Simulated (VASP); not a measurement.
# LaBi (Fm-3m) in VASP: further runs

Runs on LaBi. Level: PBEsol. Tasks: single point, relaxation of cell and atoms.

Everything below comes from runs of VASP 6.6.1. Logs are shortened: lines on timing, memory, paths and dates and some standing lists are left out, and cuts for length are marked.

## (1) The crystal as given

It takes space group Fm-3m (No. 225, cubic). The conventional cell has a = 6.557 Å, b = 6.557 Å, c = 6.557 Å, α = 90.00°, β = 90.00°, γ = 90.00°. La (site symmetry m-3m) is surrounded by 6 Bi at 3.28 Å. Bi (site symmetry m-3m) has 6 La at 3.28 Å as nearest neighbours.

## (2) Single point, PBEsol

Contents of INCAR:

```
PREC = Accurate
ENCUT = 520
EDIFF = 1E-7
ISMEAR = 0
SIGMA = 0.1
LREAL = F
LASPH = T
NELM = 100
ALGO = Normal
ISIF = 2
LWAVE = F
LCHARG = F
GGA = PS
NBANDS = 20
```

Contents of KPOINTS:

```
Automatic mesh
0
Gamma
  12 12 12
```

Contents of POSCAR:

```
LaBi
1.0
    0.0000000000      3.2784274024      3.2784274024
    3.2784274024      0.0000000000      3.2784274024
    3.2784274024      3.2784274024      0.0000000000
La Bi
1 1
Direct
    0.0000000000      0.0000000000      0.0000000000
    0.5000000000      0.5000000000      0.5000000000
```

Potentials or basis: VASP PAW PBE potentials, release 64 (La, Bi_d).

Command:

```
$ cat potpaw_PBE.64/La/POTCAR potpaw_PBE.64/Bi_d/POTCAR > POTCAR
$ mpirun -np 1 vasp_std > vasp.out
```

OUTCAR:

```text
PREC = Accurate
   ENCUT = 520
   EDIFF = 1E-7
   ISMEAR = 0
   LREAL = F
   LASPH = T
   NELM = 100
   ISIF = 2
   GGA = PS

 ion  position               nearest neighbor table
   1  0.000  0.000  0.000-   2 3.28   2 3.28   2 3.28   2 3.28   2 3.28   2 3.28
   2  0.500  0.500  0.500-   1 3.28   1 3.28   1 3.28   1 3.28   1 3.28   1 3.28

  LATTYP: Found a face centered cubic cell.
 ALAT       =     6.5568548048

  Lattice vectors:

 A1 = (   0.0000000000,   3.2784274024,   3.2784274024)
 A2 = (   3.2784274024,   0.0000000000,   3.2784274024)
 A3 = (   3.2784274024,   3.2784274024,   0.0000000000)

Analysis of symmetry for initial positions (statically):
=====================================================================
 Subroutine PRICEL returns:
 Original cell was already a primitive cell.

 Routine SETGRP: Setting up the symmetry group for a
 face centered cubic supercell.

 Subroutine GETGRP returns: Found 48 space group operations
 (whereof 48 operations were pure point group operations)
 out of a pool of 48 trial point group operations.

The static configuration has the point symmetry O_h .

Analysis of symmetry for dynamics (positions and initial velocities):
=====================================================================
 Subroutine PRICEL returns:
 Original cell was already a primitive cell.

 Routine SETGRP: Setting up the symmetry group for a
 face centered cubic supercell.

 Subroutine GETGRP returns: Found 48 space group operations
 (whereof 48 operations were pure point group operations)
 out of a pool of 48 trial point group operations.

The dynamic configuration has the point symmetry O_h .

 Subroutine INISYM returns: Found 48 space group operations
 (whereof 48 operations are pure point group operations),
 and found     1 'primitive' translations

----------------------------------------------------------------------------------------

                                     Primitive cell

  volume of cell :      70.4736

  direct lattice vectors                    reciprocal lattice vectors
     0.000000000  3.278427402  3.278427402    -0.152512146  0.152512146  0.152512146
     3.278427402  0.000000000  3.278427402     0.152512146 -0.152512146  0.152512146
     3.278427402  3.278427402  0.000000000     0.152512146  0.152512146 -0.152512146

  length of vectors
     4.636396496  4.636396496  4.636396496     0.264158786  0.264158786  0.264158786

  position of ions in fractional coordinates (direct lattice)
     0.000000000  0.000000000  0.000000000
     0.500000000  0.500000000  0.500000000

  ion indices of the primitive-cell ions
   primitive index   ion index
                 1           1
                 2           2

----------------------------------------------------------------------------------------

 KPOINTS: Automatic mesh

Automatic generation of k-mesh.
 Grid dimensions read from file:
 generate k-points for:   12   12   12

 Generating k-lattice:

  Cartesian coordinates                     Fractional coordinates (reciprocal lattice)
    -0.012709346  0.012709346  0.012709346     0.083333333  0.000000000  0.000000000
     0.012709346 -0.012709346  0.012709346     0.000000000  0.083333333  0.000000000
     0.012709346  0.012709346 -0.012709346     0.000000000  0.000000000  0.083333333

  Length of vectors
     0.022013232  0.022013232  0.022013232

  Shift w.r.t. Gamma in fractional coordinates (k-lattice)
     0.000000000  0.000000000  0.000000000

 Subroutine IBZKPT returns following result:
 ===========================================

 Found     72 irreducible k-points:

 Following reciprocal coordinates:
            Coordinates               Weight
  0.000000  0.000000  0.000000      1.000000
  0.083333  0.000000  0.000000      8.000000
  0.166667  0.000000  0.000000      8.000000
  0.250000  0.000000  0.000000      8.000000
  0.333333  0.000000  0.000000      8.000000
  0.416667  0.000000  0.000000      8.000000
[... 16 lines left out ...]
  0.500000  0.166667  0.000000     24.000000
 -0.416667  0.166667  0.000000     24.000000
 [... further k-points ...]
   k-points           NKPTS =     72   k-points in BZ     NKDIM =     72   number of bands    NBANDS=     20
   number of dos      NEDOS =    301   number of ions     NIONS =      2
   total plane-waves  NPLWV =  46656
   dimension x,y,z NGX =    36 NGY =   36 NGZ =   36
   dimension x,y,z NGXF=    72 NGYF=   72 NGZF=   72
   ions per type =               1   1
   NGX,Y,Z   is equivalent  to a cutoff of  12.91, 12.91, 12.91 a.u.
   NGXF,Y,Z  is equivalent  to a cutoff of  25.82, 25.82, 25.82 a.u.
 SYSTEM =  unknown system
   PREC   = accura    normal or accurate (medium, high low for compatibility)
   ISTART =      0    job   : 0-new  1-cont  2-samecut
   ICHARG =      2    charge: 1-file 2-atom 10-const
   ISPIN  =      1    spin polarized calculation?
   LNONCOLLINEAR =      F non collinear calculations
   LSORBIT =      F    spin-orbit coupling
   LASPH  =      T    aspherical Exc in radial PAW
   ENCUT  =  520.0 eV  38.22 Ry    6.18 a.u.   8.62  8.62  8.62*2*pi/ulx,y,z
   NELM   =    100;   NELMIN=  2; NELMDL= -5     # of ELM steps
   EDIFF  = 0.1E-06   stopping-criterion for ELM
   LREAL  =      F    real-space projection
   EDIFFG = 0.1E-05   stopping-criterion for IOM
   NSW    =      0    number of steps for IOM
   IBRION =     -1    ionic relax: 0-MD 1-quasi-New 2-CG
   NFREE  =      0    steps in history (QN), initial steepest desc. (CG)
   ISIF   =      2    stress and relaxation
   ISYM   =      2    0-nonsym 1-usesym 2-fastsym
   POTIM  = 0.5000    time-step for ionic-motion
   TEBEG  =    0.0;   TEEND  =   0.0 temperature during run
   PSTRESS=    0.0 pullay stress
   NELECT =      26.0000    total number of electrons
   NUPDOWN=      -1.0000    fix difference up-down
   EMIN   =  10.00;   EMAX   =-10.00  energy-range for DOS
   EFERMI =   0.00;   METHOD = LEGACY
   ISMEAR =     0;   SIGMA  =   0.10  broadening in eV -4-tet -1-fermi 0-gaus
   EFERMI_NEDOS =   21; number of points for ismear=-14 and -15
   IALGO  =     38    algorithm
   IMIX   =      4    mixing-type and parameters
     AMIX     =   0.40;   BMIX     =  1.00
     AMIX_MAG =   1.60;   BMIX_MAG =  1.00
  volume/ion in A,a.u.               =      35.24       237.79
  Fermi-wavevector in a.u.,A,eV,Ry     =   1.174150  2.218822 18.757387  1.378629
  Thomas-Fermi vector in A             =   2.310552
   LORBIT       =      0    0 simple, 1 ext, 2 COOP (PROOUT), +10 PAW based schemes
   GGA     = PS    functional components
   LHFCALC =     F    Hartree Fock is set to
   AEXX    =    0.0000 exact exchange contribution
   IVDW    =     0    specifies the selected vdW correction
   LEPSILON=     F    determine dielectric tensor
   LRPA    =     F    only Hartree local field effects (RPA)
 non-spin polarized calculation
 Gauss-broadening in eV      SIGMA  =   0.10
  energy-cutoff  :      520.00
  volume of cell :       70.47
 maximum number of plane-waves:      1924
   NGX = 17   NGY = 17   NGZ = 17

 number of electron      25.9999995 magnetization

 Free energy of the ion-electron system (eV)
  ---------------------------------------------------
  ext. energy  EPLUGINS =         0.00000000
  ---------------------------------------------------
  free energy    TOTEN  =       -11.77963836 eV

  energy without entropy =      -11.77832049  energy(sigma->0) =      -11.77897943

 E-fermi :   6.8874     XC(G=0):  -9.7399

 val. band max:        6.8532533820   @ k =   0.0833   0.0000   0.0000
 cond. band min:       6.9282557877   @ k =   0.0833   0.0833   0.0000
 fundamental gap:      0.0750024058
 Fermi energy:         6.8873623389

 k-point     1 :       0.0000    0.0000    0.0000
  band No.  band energies     occupation
      1     -25.8317      2.00000
      2     -14.7872      2.00000
      3     -14.7872      2.00000
      4     -14.7336      2.00000
      5     -14.7336      2.00000
      6     -14.7336      2.00000
[... 12 lines left out ...]
     19       8.8614      0.00000
     20       9.0894      0.00000

 k-point     2 :       0.0833    0.0000    0.0000
  band No.  band energies     occupation
      1     -25.8305      2.00000
      2     -14.7884      2.00000
      3     -14.7884      2.00000
      4     -14.7335      2.00000
      5     -14.7332      2.00000
      6     -14.7332      2.00000
[... 12 lines left out ...]
     19       8.9216      0.00000
     20       9.0910      0.00000

 k-point     3 :       0.1667    0.0000    0.0000
  band No.  band energies     occupation
      1     -25.8274      2.00000
      2     -14.7920      2.00000
      3     -14.7920      2.00000
      4     -14.7335      2.00000
      5     -14.7321      2.00000
      6     -14.7321      2.00000
[... 12 lines left out ...]
     19       8.9720      0.00000
     20       9.0925      0.00000

 k-point     4 :       0.2500    0.0000    0.0000
  band No.  band energies     occupation
      1     -25.8232      2.00000
      2     -14.7970      2.00000
      3     -14.7970      2.00000
      4     -14.7335      2.00000
      5     -14.7304      2.00000
      6     -14.7304      2.00000
[... 12 lines left out ...]
     19       8.9969      0.00000
     20       9.0956      0.00000

 k-point     5 :       0.3333    0.0000    0.0000
  band No.  band energies     occupation
      1     -25.8189      2.00000
      2     -14.8021      2.00000
      3     -14.8021      2.00000
      4     -14.7334      2.00000
      5     -14.7287      2.00000
      6     -14.7287      2.00000
[... 12 lines left out ...]
     19       9.0354      0.00000
     20       9.0985      0.00000
[... 353 lines left out ...]
      6     -14.7278      2.00000
[... 12 lines left out ...]
     19       9.0140      0.00000
     20       9.1251      0.00000

 k-point    22 :       0.4167    0.1667    0.0000
  band No.  band energies     occupation
      1     -25.8162      2.00000
      2     -14.8002      2.00000
      3     -14.7954      2.00000
      4     -14.7336      2.00000
      5     -14.7278      2.00000
      6     -14.7263      2.00000
[... 12 lines left out ...]
     19       9.0413      0.00000
     20       9.1064      0.00000

 k-point    23 :       0.5000    0.1667    0.0000
  band No.  band energies     occupation
      1     -25.8140      2.00000
      2     -14.8008      2.00000
      3     -14.7989      2.00000
      4     -14.7327      2.00000
      5     -14.7275      2.00000
      6     -14.7257      2.00000
[... 12 lines left out ...]
     19       9.0542      0.00000
     20       9.0928      0.00000

 k-point    24 :      -0.4167    0.1667    0.0000
  band No.  band energies     occupation
      1     -25.8137      2.00000
      2     -14.8048      2.00000
      3     -14.7967      2.00000
      4     -14.7320      2.00000
      5     -14.7277      2.00000
      6     -14.7261      2.00000
[... 12 lines left out ...]
     19       9.0560      0.00000
     20       9.0836      0.00000

 [... further k-points ...]
[... 5 lines left out ...]
  --------------------------------------------------------------------------------------
  -------------------------------------------------------------------------------------
  Total       -0.0442682     -0.0442682     -0.0442682      0.0000000      0.0000000      0.0000000
  in kB       -1.0064113     -1.0064113     -1.0064113      0.0000000      0.0000000      0.0000000
  external PRESSURE =      -1.0064113 kB  Pullay stress =       0.0000000 kB

 VOLUME and BASIS-vectors are now :
 -----------------------------------------------------------------------------
  energy-cutoff  :      520.00
  volume of cell :       70.47
      direct lattice vectors                 reciprocal lattice vectors
     0.000000000  3.278427402  3.278427402    -0.152512146  0.152512146  0.152512146
     3.278427402  0.000000000  3.278427402     0.152512146 -0.152512146  0.152512146
     3.278427402  3.278427402  0.000000000     0.152512146  0.152512146 -0.152512146

 POSITION                                       TOTAL-FORCE (eV/Angst)
 -----------------------------------------------------------------------------------
      0.00000      0.00000      0.00000         0.000000      0.000000     -0.000000
      3.27843      3.27843      3.27843        -0.000000     -0.000000      0.000000
 -----------------------------------------------------------------------------------
    total drift:                                0.000000      0.000000      0.000000

  FREE ENERGIE OF THE ION-ELECTRON SYSTEM (eV)
  ---------------------------------------------------
  free  energy   TOTEN  =       -11.7796383649 eV

  energy  without entropy=      -11.7783204887  energy(sigma->0) =      -11.77897943
```

Wall time 1.8 min (1 thread of AMD EPYC 7R13 (Zen 3), shared host); peak memory 0.26 GiB.

Results:

```yaml
Free_energy: -11.7796 eV
Pressure: -0.1 GPa
Band_gap_on_the_k_mesh: none (metal or under the smearing width)
```

Levels at points of the mesh, in eV from the Fermi level:
```
           k point  band 9  band 10  band 11  band 12  band 13  band 14  band 15  band 16  band 17  band 18
(0.00, 0.00, 0.00)  -16.35   -10.56     0.23     0.23     0.23     1.16     1.16     1.16     1.81     1.97
(0.50, 0.00, 0.00)  -16.31    -9.48    -3.38    -1.71    -1.71     1.71     1.95     1.95     2.14     2.14
(0.50, 0.50, 0.00)  -16.44   -10.13    -1.66    -0.33    -0.32    -0.32     1.99     2.02     2.07     2.07
```

Caveat: the PAW data sets were made with another functional, which shifts forces and pressure a little; spin-orbit coupling is left out, which moves the levels of the heavy elements.

## (3) Relaxation of cell and atoms, PBEsol

This run uses another cell than the first one, of 35.37 Å³/atom, 1.004 times its volume.

Contents of INCAR:

```
SYSTEM = LaBi
ALGO     = Normal         ! electronic algorithm
EDIFF    = 1E-7           ! SCF threshold, eV
EDIFFG   = -0.005         ! ionic threshold
ENCUT    = 600            ! plane-wave cutoff, eV
GGA      = PS             ! functional
IBRION   = 2              ! ionic algorithm
ISIF     = 3              ! what is computed and relaxed
ISMEAR   = 0              ! smearing method
LASPH    = .True.         ! aspherical terms in the spheres
LCHARG   = .False.        ! write CHGCAR
LREAL    = .False.        ! projectors in reciprocal space
LWAVE    = .False.        ! write WAVECAR
NELM     = 100            ! most SCF steps
NSW      = 100            ! ionic steps
PREC     = Accurate       ! precision mode
SIGMA    = 0.1            ! smearing width, eV
```

Contents of KPOINTS:

```
k-points
0
Gamma
  12 12 12
  0 0 0
```

Contents of POSCAR:

```
LaBi
1.0
    0.0000000000      3.2825000000      3.2825000000
    3.2825000000      0.0000000000      3.2825000000
    3.2825000000      3.2825000000      0.0000000000
La Bi
1 1
Direct
    0.0000000000      0.0000000000      0.0000000000
    0.5000000000      0.5000000000      0.5000000000
```

Potentials or basis: VASP PAW PBE potentials, release 64 (La, Bi_d).

Command:

```
$ cat potpaw_PBE.64/La/POTCAR potpaw_PBE.64/Bi_d/POTCAR > POTCAR
$ mpirun -np 1 vasp_std > vasp.out
```

OUTCAR:

```text
SYSTEM = LaBi
   EDIFF = 1E-7
   EDIFFG = -0.005
   ENCUT = 600
   GGA = PS
   IBRION = 2
   ISIF = 3
   ISMEAR = 0
   LASPH = .True.
   LREAL = .False.
   NELM = 100
   NSW = 100
   PREC = Accurate

 ion  position               nearest neighbor table
   1  0.000  0.000  0.000-   2 3.28   2 3.28   2 3.28   2 3.28   2 3.28   2 3.28
   2  0.500  0.500  0.500-   1 3.28   1 3.28   1 3.28   1 3.28   1 3.28   1 3.28

  LATTYP: Found a face centered cubic cell.
 ALAT       =     6.5650000000

  Lattice vectors:

 A1 = (   0.0000000000,   3.2825000000,   3.2825000000)
 A2 = (   3.2825000000,   0.0000000000,   3.2825000000)
 A3 = (   3.2825000000,   3.2825000000,   0.0000000000)

Analysis of symmetry for initial positions (statically):
=====================================================================
 Subroutine PRICEL returns:
 Original cell was already a primitive cell.

 Routine SETGRP: Setting up the symmetry group for a
 face centered cubic supercell.

 Subroutine GETGRP returns: Found 48 space group operations
 (whereof 48 operations were pure point group operations)
[... 170 lines left out ...]

  FORCE on cell =-STRESS in cart. coord.  units (eV):
  Direction    XX          YY          ZZ          XY          YZ          ZX
  --------------------------------------------------------------------------------------
  -------------------------------------------------------------------------------------
  Total       -0.1168944     -0.1168944     -0.1168944      0.0000000      0.0000000      0.0000000
  in kB       -2.6476465     -2.6476465     -2.6476465      0.0000000      0.0000000      0.0000000
  external PRESSURE =      -2.6476465 kB  Pullay stress =       0.0000000 kB
[... 59 lines left out ...]
--------------------------------------- Ionic step        3  -------------------------------------------

 number of electron      25.9999999 magnetization

 Free energy of the ion-electron system (eV)
  ---------------------------------------------------
  ext. energy  EPLUGINS =         0.00000000
  ---------------------------------------------------
  free energy    TOTEN  =       -11.78029056 eV

  energy without entropy =      -11.77897150  energy(sigma->0) =      -11.77963103

 E-fermi :   6.9005     XC(G=0):  -9.7458

 val. band max:        6.8668727177   @ k =   0.0833   0.0000   0.0000
 cond. band min:       6.9420093214   @ k =   0.0833   0.0833   0.0000
 fundamental gap:      0.0751366038
 Fermi energy:         6.9004822732

 k-point     1 :       0.0000    0.0000    0.0000
  band No.  band energies     occupation
      1     -25.8138      2.00000
      2     -14.7751      2.00000
      3     -14.7751      2.00000
      4     -14.7214      2.00000
      5     -14.7214      2.00000
      6     -14.7214      2.00000
[... 457 lines left out ...]
      4     -14.7198      2.00000
      5     -14.7155      2.00000
      6     -14.7138      2.00000
[... 9 lines left out ...]
     16       8.8213      0.00000
     17       9.0012      0.00000

 [... further k-points ...]
[... 5 lines left out ...]
  --------------------------------------------------------------------------------------
  -------------------------------------------------------------------------------------
  Total       -0.0013264     -0.0013264     -0.0013264      0.0000000      0.0000000      0.0000000
  in kB       -0.0301956     -0.0301956     -0.0301956      0.0000000      0.0000000      0.0000000
  external PRESSURE =      -0.0301956 kB  Pullay stress =       0.0000000 kB
[... 17 lines left out ...]
  FREE ENERGIE OF THE ION-ELECTRON SYSTEM (eV)
  ---------------------------------------------------
  free  energy   TOTEN  =       -11.7802905578 eV

  energy  without entropy=      -11.7789715018  energy(sigma->0) =      -11.77963103

 reached required accuracy - stopping structural energy minimisation
```

CONTCAR:

```text
LaBi
   1.00000000000000
     0.0000000000000000    3.2769488573735570    3.2769488573735570
     3.2769488573735570    0.0000000000000000    3.2769488573735570
     3.2769488573735570    3.2769488573735570    0.0000000000000000
  La              Bi
     1     1
Direct
     0.0000000000000000    0.0000000000000000    0.0000000000000000
     0.5000000000000000    0.5000000000000000    0.5000000000000000

  0.00000000E+00  0.00000000E+00  0.00000000E+00
  0.00000000E+00  0.00000000E+00  0.00000000E+00
```

It took 4.4 min on 1 thread of AMD EPYC 7R13 (Zen 3), shared host; peak memory 0.32 GiB.

What came out:

```yaml
Free_energy: -11.7803 eV
Relaxed_volume: 35.19 Å³/atom
Relaxed_cell: a = 4.634 Å, b = 4.634 Å, c = 4.634 Å, α = 60.00°, β = 60.00°, γ = 60.00°
Space_group_after_relaxing_to_0.05_Å: Fm-3m (No. 225)
Energy_gained_by_relaxing: 0.1 meV/atom
Ionic_steps: 3
Pressure_after_relaxing: 0.0 GPa
Band_gap_on_the_k_mesh: none (metal or under the smearing width)
```

Step by step:
```
step  energy change (eV)  largest force (eV/Å)  pressure (GPa)  volume (Å³)
   1              0.0000                0.0000           -0.26        70.74
   2             -0.0002                0.0000            0.18        70.14
   3             -0.0003                0.0000            0.00        70.38
```

Final structure:
```
La Bi
1.0
     0.00000    3.27695    3.27695
     3.27695    0.00000    3.27695
     3.27695    3.27695    0.00000
La Bi
1 1
Direct
  0.00000 0.00000 0.00000
  0.50000 0.50000 0.50000
```

Caveat: the PAW data sets were made with another functional, which shifts forces and pressure a little; spin-orbit coupling is left out, which moves the levels of the heavy elements.
